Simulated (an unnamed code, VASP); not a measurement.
**TiOs in two plane-wave programs**

Wanted: the spread between two codes on one cell, functional and k mesh.

Main program and level: unnamed code; plane waves, with VASP 6.6.1 beside it; relaxation of cell and atoms at PBE.

## 1. The structure

It takes space group Pm-3m (No. 221, cubic). Conventional cell: a = 3.080 Å, b = 3.080 Å, c = 3.080 Å, α = 90.00°, β = 90.00°, γ = 90.00°. Nearest to Ti lie 8 Os at 2.67 Å. Nearest to Os lie 8 Ti at 2.67 Å. Farther neighbours are not listed.

Coordinates:

```
Ti Os
1.0
     3.08000    0.00000    0.00000
     0.00000    3.08000    0.00000
     0.00000    0.00000    3.08000
Ti Os
1 1
Direct
  0.50000 0.50000 0.50000
  0.00000 0.00000 0.00000
```

## 2. VASP: relaxation of cell and atoms, PBE

The relaxed volume is the usual yardstick between codes: its relative difference is about their pressure difference at one cell divided by the bulk modulus.

Lines of VASP's logs that name or quote its potential files are left out.

File INCAR:

```
SYSTEM = TiOs
PREC = Accurate
ENCUT = 520
EDIFF = 1E-06
NELM = 100
ISMEAR = -1
SIGMA = 0.05
LREAL = .FALSE.
ALGO = Normal
GGA = PE
NBANDS = 16
LASPH = .TRUE.
LORBIT = 11
LWAVE = .FALSE.
LCHARG = .FALSE.
KPAR = 2
IBRION = 2
NSW = 60
ISIF = 3
EDIFFG = -0.01
```

File POSCAR:

```
TiOs
1.0
    3.0800000000      0.0000000000      0.0000000000
    0.0000000000      3.0800000000      0.0000000000
    0.0000000000      0.0000000000      3.0800000000
Ti Os
1 1
Direct
    0.5000000000      0.5000000000      0.5000000000
    0.0000000000      0.0000000000      0.0000000000
```

File KPOINTS:

```
Automatic mesh
0
Gamma
6 6 6
0 0 0
```

The projector-augmented-wave data sets are Ti_sv and Os (PBE family, release 64).

Run with:

```bash
mpirun -np 2 vasp_std
```

Numbers of over 12 decimals in the logs are rounded to 6 here.

What it wrote:

```text
[banner, memory and clock lines left out]
running    2 mpi-ranks, on    1 nodes
 distrk:  each k-point on    1 cores,    2 groups
 distr:  one band on    1 cores,    1 groups

 POSCAR found type information on POSCAR TiOs
 POSCAR found :  2 types and       2 ions
 LDA part: xc-table for (Slater+PW92), standard interpolation
 POSCAR, INCAR and KPOINTS ok, starting setup
 FFT: planning ... GRIDC
 FFT: planning ... GRID_SOFT
 FFT: planning ... GRID
 WAVECAR not read
 entering main loop
       N       E                     dE             d eps       ncg     rms          rms(c)
DAV:   1     0.174416530953E+03    0.17442E+03   -0.10602E+04   656   0.142E+03
DAV:   2    -0.748727592037E+01   -0.18190E+03   -0.17656E+03   720   0.411E+02
DAV:   3    -0.219262297446E+02   -0.14439E+02   -0.14264E+02  1024   0.103E+02
DAV:   4    -0.224903181731E+02   -0.56409E+00   -0.56361E+00   736   0.162E+01
DAV:   5    -0.225118714018E+02   -0.21553E-01   -0.21553E-01   896   0.251E+00    0.155E+01
DAV:   6    -0.211830399076E+02    0.13288E+01   -0.95263E+00   728   0.328E+01    0.996E+00
DAV:   7    -0.207063213305E+02    0.47672E+00   -0.51269E+00   888   0.181E+01    0.422E+00
DAV:   8    -0.205021095398E+02    0.20421E+00   -0.10905E+00   736   0.107E+01    0.127E+00
DAV:   9    -0.205026455062E+02   -0.53597E-03   -0.63811E-02   736   0.333E+00    0.359E-01
DAV:  10    -0.205037247029E+02   -0.10792E-02   -0.39551E-03   880   0.548E-01    0.168E-01
DAV:  11    -0.205038489717E+02   -0.12427E-03   -0.44932E-04   736   0.208E-01    0.444E-02
DAV:  12    -0.205038146305E+02    0.34341E-04   -0.66409E-05   864   0.774E-02    0.124E-02
DAV:  13    -0.205038154490E+02   -0.81855E-06   -0.81313E-06   664   0.280E-02
   1 F= -.20503815E+02 E0= -.20501778E+02  d E =-.205038E+02
 curvature:   0.00 expect dE= 0.000E+00 dE for cont linesearch  0.000E+00
 trial: gam= 0.00000 g(F)=  0.000E+00 g(S)=  0.265E-01 ort = 0.000E+00 (trialstep = 0.100E+01)
 search vector abs. value=  0.265E-01
 bond charge predicted
       N       E                     dE             d eps       ncg     rms          rms(c)
DAV:   1    -0.208522213682E+02   -0.34841E+00   -0.88292E+00   656   0.372E+01    0.589E+00
DAV:   2    -0.206503212496E+02    0.20190E+00   -0.28379E+00   808   0.186E+01    0.304E+00
DAV:   3    -0.204948254034E+02    0.15550E+00   -0.11454E+00   856   0.806E+00    0.137E+00
DAV:   4    -0.204763461719E+02    0.18479E-01   -0.19501E-01   792   0.421E+00    0.463E-01
DAV:   5    -0.204819918925E+02   -0.56457E-02   -0.14489E-02   832   0.108E+00    0.231E-01
DAV:   6    -0.204846315236E+02   -0.26396E-02   -0.39817E-03   968   0.264E-01    0.225E-01
DAV:   7    -0.204858268635E+02   -0.11953E-02   -0.51786E-04   728   0.185E-01    0.159E-01
DAV:   8    -0.204871104469E+02   -0.12836E-02   -0.34644E-03   952   0.382E-01    0.318E-02
DAV:   9    -0.204871192314E+02   -0.87845E-05   -0.30238E-04   672   0.109E-01    0.271E-02
DAV:  10    -0.204871335716E+02   -0.14340E-04   -0.41171E-05   912   0.434E-02    0.860E-03
DAV:  11    -0.204871344867E+02   -0.91513E-06   -0.65271E-06   728   0.153E-02
   2 F= -.20487134E+02 E0= -.20485292E+02  d E =0.166810E-01
 trial-energy change:    0.016681  1 .order    0.016185   -0.026477    0.058848
 step:   0.3030(harm=  0.3103)  dis= 0.00000  next Energy=   -20.507812 (dE=-0.400E-02)
 bond charge predicted
       N       E                     dE             d eps       ncg     rms          rms(c)
DAV:   1    -0.206780569271E+02   -0.19092E+00   -0.42222E+00   656   0.250E+01    0.394E+00
DAV:   2    -0.205531524538E+02    0.12490E+00   -0.86622E-01   792   0.109E+01    0.183E+00
DAV:   3    -0.205195351003E+02    0.33617E-01   -0.45514E-01   856   0.500E+00    0.115E+00
DAV:   4    -0.205024932254E+02    0.17042E-01   -0.11115E-01   752   0.327E+00    0.338E-01
DAV:   5    -0.205053803640E+02   -0.28871E-02   -0.91789E-03   792   0.782E-01    0.159E-01
DAV:   6    -0.205066382134E+02   -0.12578E-02   -0.22025E-03   936   0.208E-01    0.152E-01
DAV:   7    -0.205072413483E+02   -0.60313E-03   -0.38891E-04   808   0.146E-01    0.887E-02
DAV:   8    -0.205077800216E+02   -0.53867E-03   -0.12052E-03   976   0.178E-01    0.145E-02
DAV:   9    -0.205077873518E+02   -0.73302E-05   -0.65310E-05   688   0.460E-02    0.179E-02
DAV:  10    -0.205077963357E+02   -0.89839E-05   -0.21955E-05   928   0.309E-02    0.526E-03
DAV:  11    -0.205077963469E+02   -0.11173E-07   -0.17145E-06   480   0.103E-02
   3 F= -.20507796E+02 E0= -.20505778E+02  d E =-.398090E-02
 curvature:  -0.16 expect dE=-0.758E-06 dE for cont linesearch -0.758E-06
 trial: gam= 0.00000 g(F)=  0.431E-66 g(S)=  0.489E-05 ort =-0.360E-03 (trialstep = 0.861E+00)
 search vector abs. value=  0.489E-05
 reached required accuracy - stopping structural energy minimisation
```

Parts of OUTCAR (step 2):

```text
ion  position               nearest neighbor table
   1  0.500  0.500  0.500-   2 2.67   2 2.67   2 2.67   2 2.67   2 2.67   2 2.67   2 2.67   2 2.67

  LATTYP: Found a simple cubic cell.
 ALAT       =     3.0800000000

 Subroutine GETGRP returns: Found 48 space group operations
 (whereof 48 operations were pure point group operations)

The static configuration has the point symmetry O_h .

 Found     20 irreducible k-points:

   k-points           NKPTS =     20   k-points in BZ     NKDIM =     20   number of bands    NBANDS=     16

   dimension x,y,z NGX =    24 NGY =   24 NGZ =   24
   dimension x,y,z NGXF=    48 NGYF=   48 NGZF=   48

   ENCUT  =  520.0 eV  38.22 Ry    6.18 a.u.   5.73  5.73  5.73*2*pi/ulx,y,z

   NELECT =      20.0000    total number of electrons

 k-points in reciprocal lattice and weights: Automatic mesh
   0.00000000  0.00000000  0.00000000       0.005
   0.16666667  0.00000000  0.00000000       0.028
   0.33333333  0.00000000  0.00000000       0.028
   0.50000000  0.00000000  0.00000000       0.014
   0.16666667  0.16666667  0.00000000       0.056
   0.33333333  0.16666667  0.00000000       0.111
   0.50000000  0.16666667  0.00000000       0.056
   0.33333333  0.33333333  0.00000000       0.056
   0.50000000  0.33333333  0.00000000       0.056
[...]
0.50000000  0.50000000  0.33333333       0.028
   0.50000000  0.50000000  0.50000000       0.005

 average (electrostatic) potential at core
       1 -71.8333       2 -42.8979

 E-fermi :   9.3179

 k-point     1 :       0.0000    0.0000    0.0000
  band No.  band energies     occupation
    ...
      6       4.0688      2.00000
      7       4.0688      2.00000
      8       7.9171      2.00000
      9       7.9171      2.00000
     10       7.9171      2.00000
     11      11.0702      0.00000
     12      11.0702      0.00000
     13      12.8279      0.00000
     14      12.8279      0.00000
     15      12.8279      0.00000
    ...

 k-point     2 :       0.1667    0.0000    0.0000
  band No.  band energies     occupation
    ...
      6       4.3472      2.00000
      7       4.4943      2.00000
      8       7.8167      2.00000
      9       7.8167      2.00000
     10       8.1307      2.00000
     11      10.5106      0.00000
     12      11.2631      0.00000
     13      11.8125      0.00000
     14      11.8125      0.00000
     15      12.4909      0.00000
    ...

 k-point     3 :       0.3333    0.0000    0.0000
  band No.  band energies     occupation
    ...
      7       5.4126      2.00000
      8       7.6557      2.00000
      9       7.6557      2.00000
     10       8.6829      1.99999
     11       9.2489      1.59821
     12      10.4508      0.00000
     13      10.4508      0.00000
     14      11.5107      0.00000
     15      11.6988      0.00000
     16      13.6075      0.00000

  Total       -0.0082174     -0.0082174     -0.0082174      0.0000000      0.0000000      0.0000000
  in kB       -0.4446783     -0.4446783     -0.4446783      0.0000000      0.0000000      0.0000000
  external PRESSURE =      -0.4446783 kB  Pullay stress =       0.0000000 kB

  energy-cutoff  :      520.00
  volume of cell :       29.61
      direct lattice vectors                 reciprocal lattice vectors
     3.093614390  0.000000000  0.000000000     0.323246492 -0.000000000  0.000000000
     0.000000000  3.093614390  0.000000000    -0.000000000  0.323246492 -0.000000000
    -0.000000000  0.000000000  3.093614390    -0.000000000 -0.000000000  0.323246492

 POSITION                                       TOTAL-FORCE (eV/Angst)
 -----------------------------------------------------------------------------------
      1.54681      1.54681      1.54681        -0.000000      0.000000      0.000000
      0.00000      0.00000      0.00000         0.000000     -0.000000      0.000000
 -----------------------------------------------------------------------------------
    total drift:                                0.000000      0.000000     -0.000000

  FREE ENERGIE OF THE ION-ELECTRON SYSTEM (eV)
  ---------------------------------------------------
  free  energy   TOTEN  =       -20.5077963469 eV

  energy  without entropy=      -20.5037593093  energy(sigma->0) =      -20.50577783

 reached required accuracy - stopping structural energy minimisation

 total charge
# of ion       s       p       d       tot
------------------------------------------
    1        2.244   6.225   1.874  10.344
    2        0.670   0.607   6.034   7.311
--------------------------------------------------
tot          2.914   6.832   7.908  17.655

[... 3 further parts left out ...]
```

CONTCAR:

```
TiOs
   1.00000000000000
     3.0936143903985185    0.0000000000000000    0.0000000000000000
     0.0000000000000000    3.0936143903985185    0.0000000000000000
    -0.0000000000000000    0.0000000000000000    3.0936143903985185
  Ti              Os
     1     1
Direct
     0.5000000000000000    0.5000000000000000    0.5000000000000000
     0.0000000000000000    0.0000000000000000    0.0000000000000000
```

## 3. The unnamed code: relaxation of cell and atoms, PBE

The unnamed code runs on its default PAW (the set named soft_2) files.

The same cell, functional, mesh and smearing now go to the unnamed code, which takes its cutoff from its data sets.

File input.yaml:

```yaml
crystal:
  lattice:
    - [3.08, 0.0, 0.0]
    - [0.0, 3.08, 0.0]
    - [0.0, 0.0, 3.08]
  atoms:
    - { symbol: Ti, position: [0.5, 0.5, 0.5] }
    - { symbol: Os, position: [0.0, 0.0, 0.0] }
hamiltonian:
  xc: pbe
  pseudopotentials: { kind: paw }
kpoints:
  mp_grid: { grid: [6, 6, 6] }
scf:
  occupations: { method: fermi_dirac, width: 0.05 }
relax:
  f_tol: 0.01
  max_steps: 60
  cell: { stress_tol: 0.05 }
output:
  forces: true
  stress: true
```

Run with:

```bash
dft run input.yaml --threads 4 --pin off --max-ram 9216MiB --backend cpu --events-out ev --progress --plain --runs-dir out
```

What it wrote:

```text
Engine: dft, aarch64-unknown-linux-gnu
Pseudopotentials: kind: paw
Pseudopotential: Ti, paw, valence charge 12, recommended cutoff 420 eV (normal), Ti.paw
Pseudopotential: Os, paw, valence charge 16, recommended cutoff 420 eV (normal), Os.paw
Functional definition: PBE
  parameter kappa = 0.804
  parameter beta = 0.066725
  exchange = pbe_x(kappa = kappa, mu = beta*pi^2/3)
  correlation = pbe_c(beta = beta)
Crystal: 2 atoms, lattice volume = 29.218 Å³
Basis set: ecut = 420 eV, 587 PW (Γ), exchange–correlation on 48×48×48 points (8 copies of the dense FFT grid, shifted against one another)
Bands: 18, of which v1, the nominal top of the filled ones, is band 14 counted from 1 (13 counted from 0)
Symmetry: 48 space group operations
Space group: Pm-3m (ITA 221), of the structure as read, at distance tolerance 3.1e-5 Å
k-points: 20 of 216
Non-local potential: Ti, projectors of the file, l = 0: 3, l = 1: 2, l = 2: 3, l = 3: 1
Non-local potential: Os, projectors of the file, l = 0: 3, l = 1: 2, l = 2: 2, l = 3: 1
PAW form: soft (Blöchl's): semilocal exchange-correlation on the pseudo side does not see the compensation charge
PAW one-centre angular grid: Ti, 590 points (default); XC on 64 Gauss nodes
PAW one-centre angular grid: Os, 590 points (default); XC on 64 Gauss nodes
Initial density: superposition of atomic densities (neutral atoms: chi_scale 0, normalization atom), corrected by the library's trained network
Initial wavefunctions: pseudopotential atomic-orbital guess
Functional: x = pbe(κ = 0.804, μ = 0.219515), c = pbe(β = 0.066725)
SCF iter   1: F=—  HF=-13885.600516 eV  |F-HF|=—  |Δ(HF+E_count)|=         —  Δρ=3.08e-3  dr2=1.54e-3  ethr=1.77e-3  ⟨swp⟩=4.1  Hψ=1427  notcnv=0
preconditioner: auto → none  [insulator: Δε(μ)=0.342 eV  Ē_g=4.936 eV  σ=0.050 eV  W_gap=0.81  n_scr=6 (ndim 8)  ℏωp=23.8 eV  f_vac=0.000  D(μ)=0.48/eV (n_scr^D=0)  ε∞_Penn≈24.2]
SCF iter   2: F=—  HF=-13885.600918 eV  |F-HF|=—  |Δ(HF+E_count)|=   4.02e-4  Δρ=1.50e-3  dr2=2.91e-4  ethr=5.50e-6  ⟨swp⟩=2.0  Hψ=581  notcnv=0
SCF iter   3: F=—  HF=-13885.600983 eV  |F-HF|=—  |Δ(HF+E_count)|=   6.52e-5  Δρ=8.09e-5  dr2=6.83e-7  ethr=1.04e-6  ⟨swp⟩=1.9  Hψ=394  notcnv=0
SCF iter   4: F=—  HF=-13885.600975 eV  |F-HF|=—  |Δ(HF+E_count)|=   7.74e-6  Δρ=2.55e-5  dr2=1.16e-7  ethr=2.44e-9  ⟨swp⟩=2.0  Hψ=636  notcnv=0
iter 5 did not close the SCF: its close was put off for the readings that it lacked (scf_convergence_deferred on its scf_iter line)
SCF iter   5: F=-13885.600975 eV  HF=-13885.600975 eV  |F-HF|=3.26e-10  |Δ(HF+E_count)|=   1.82e-8  Δρ=4.18e-6  dr2=1.77e-9  ethr=4.15e-10  ⟨swp⟩=2.0  Hψ=587  notcnv=0
SCF iter   6: F=-13885.600975 eV  HF=-13885.600975 eV  |F-HF|=2.55e-11  |Δ(HF+E_count)|=  7.86e-10  Δρ=4.98e-7  dr2=4.20e-11  ethr=6.31e-12  ⟨swp⟩=1.2  Hψ=1017  notcnv=0
SCF 1 converged in 6 iterations: F = -13885.600975 eV  dr2 = 4.20e-11
  greatest PAW one-centre occupation: 1.000 electrons in one spin orbital (limit 2), on the Os atom at site 1 (counted from 0), in its partial waves of l = 0
relax step   1: F+E_penalty+E_count = -13885.60097510 eV  Δ(F+E_penalty+E_count) = +0.000e0 eV  max|allowed force component| = 2.551e-29 eV/Å  Δτ_max = 0.0000 Å  P = +3.588 GPa  Ω = 29.218 Å³  (6 SCF iters, dr2 threshold 1.00e-7 eV, accepted)
[...]
relax step   2: F+E_penalty+E_count = -13885.59898953 eV  Δ(F+E_penalty+E_count) = +1.986e-3 eV  max|allowed force component| = 4.799e-30 eV/Å  Δτ_max = 0.0000 Å  P = -3.966 GPa  Ω = 30.137 Å³  energy of the carried Pulay correction = -3.112e-4 eV  (6 SCF iters, dr2 threshold 2.00e-7 eV, rejected (line search))
[...]
relax step   3: F+E_penalty+E_count = -13885.60544296 eV  Δ(F+E_penalty+E_count) = -4.468e-3 eV  max|allowed force component| = 1.788e-29 eV/Å  Δτ_max = 0.0000 Å  P = -0.096 GPa  Ω = 29.647 Å³  energy of the carried Pulay correction = -1.466e-4 eV  (6 SCF iters, accepted)
[...]
relax step   4: F+E_penalty+E_count = -13885.60545029 eV  Δ(F+E_penalty+E_count) = -7.333e-6 eV  max|allowed force component| = 9.203e-31 eV/Å  Δτ_max = 0.0000 Å  P = -0.002 GPa  Ω = 29.636 Å³  energy of the carried Pulay correction = -1.428e-4 eV  (6 SCF iters, dr2 threshold 2.31e-8 eV, accepted)
[...]
relax step   5: F+E_penalty+E_count = -13885.60555230 eV  Δ(F+E_penalty+E_count) = -1.020e-4 eV  max|allowed force component| = 4.536e-30 eV/Å  Δτ_max = 0.0000 Å  P = -0.005 GPa  Ω = 29.636 Å³  stress off target by 5.30e-3 GPa  SCF on the basis re-selected at this cell (its energy is not comparable with the rows above)  (8 SCF iters)
basis re-selected at this cell: Δ(F+E_penalty+E_count) = -1.020e-4 eV, ΔP = -0.003 GPa vs the last step (what re-selecting the basis moved, of the pressure what is left beyond the Pulay correction that the steps carried, after the strain that the cell walked since its last selection, with what the two solves' SCF thresholds leave and, on support functions, any second-order correction that the steps lacked; it is no m [...]
SCF converged after 8 iterations
Free energy (F): -13885.605552 eV
Harris-Foulkes:  -13885.605552 eV  (|F-HF|=0.00e0)
Internal energy: -13885.601500 eV  (E = F + TS)
E sigma→0 (E₀):  -13885.603526 eV
Entropy (-TS):   -0.004052 eV (-2.026 meV/atom)
Fermi energy:    20.078022 eV
--- Per-component energies (eV) ---
  E_band       = -234.069997
  E_kinetic    = 835.615558
  E_local      = -1601.733334  (includes V_loc(G=0)·N_el)
  E_nonlocal   = 3.909647
  E_hartree    = 657.388476
  E_xc         = -365.311876
  E_vxc        = -407.506233  (∫ρ·V_xc dr)
  E_paw        = -10058.557619  (= ΣΔE_a)
  E_vpaw       = -379.132618  (= ΣTr[D̂ρ^β])
  E_aug_tail   = 0.000032  (compensation charges beyond the density's cutoff)
  E_ewald      = -3356.912383
  E_smearing   = -0.004052  (= −TS)
  E_closure    = 0.000000  (closes the sum)
  Σ components = -13885.605552   (vs F -13885.605552, Δ=0.00e0)
--- Forces (eV/Å), atoms counted from 1 ---
  atom   1  Ti     0.00000000     0.00000000     0.00000000
  atom   2  Os    -0.00000000    -0.00000000    -0.00000000
  max |Σ_I F_I| component: 7.76e-30 eV/Å
--- Stress (GPa, compression-positive) ---
       -0.005303      -0.000000       0.000000
       -0.000000      -0.005303       0.000000
        0.000000       0.000000      -0.005303
  P = ⅓ Tr σ = -0.0053 GPa (-0.053 kbar)
--- Relaxed structure (4 steps of the walk, 3 accepted, 1 SCFs on fresh bases) ---
  F+E_penalty+E_count = -13885.60555230 eV   max|allowed force component| = 4.536e-30 eV/Å   (the final SCF, on the basis selected at the relaxed cell)
  cell:  # Å, volume = 29.6360 Å³
    - [3.094616, 0, 0.0]
    - [0, 3.094616, 0]
    - [0.0, 0, 3.094616]
  atoms:
    - { symbol: Ti, position: [0.5, 0.5, 0.5] }
    - { symbol: Os, position: [0, 0, 0] }
```

Wall time 2.4 s (4 threads of Arm Neoverse N1, shared host); peak memory 0.29 GiB; 6.9 s of CPU time.

## 4. Comparison

Known differences besides the potentials themselves: both relaxations stop at a tolerance, which leaves soft axes loose, and VASP keeps its plane-wave basis; the data sets hold 28 valence electrons in the unnamed code (default PAW (the set named soft_2) files) and 20 in VASP; the cutoff is 420 eV in the unnamed code and 520 eV in VASP; the unnamed code adds a Pulay correction to the stress that steers its cell, VASP none. Total energies have different zeros and are not compared.

The two programs side by side:

| quantity | unnamed code | VASP | difference |
| --- | --- | --- | --- |
| volume (Å³) | 29.64 | 29.61 | +0.10 % |
| edge a after relaxation, in the typed setting (Å) | 3.095 | 3.094 | +0.03 % |

The walks stopped with -0.01 GPa left in the unnamed code and -0.04 GPa in VASP; each walk ends within a tolerance, so the volume difference is uncertain by about these residues over the bulk modulus, most in soft cells.

## 5. Summary of results

```json
{"difference in volume (relaxation of cell and atoms, PBE)": "0.097 %"}
```

In words: The difference in volume is 0.097 % (relaxation of cell and atoms, PBE), within the 1.2 % picked in this series as the mark of a large difference, as far as the stopping tolerances let one tell. How closely two codes agree says nothing of how well the functional describes the real material.

[Lines on the potential files, build, host, timing and source positions are cut from VASP's logs without a mark.]

[Logs are printed without paths, hosts, clocks, repeated set-up lines and the standing remarks that a program may print on its own settings, such as how far it seeks lower states.]

[Hosts, paths, dates, database ids (printed as entryN), source tags and the programs' standing remarks are cut or masked in the printed files.]
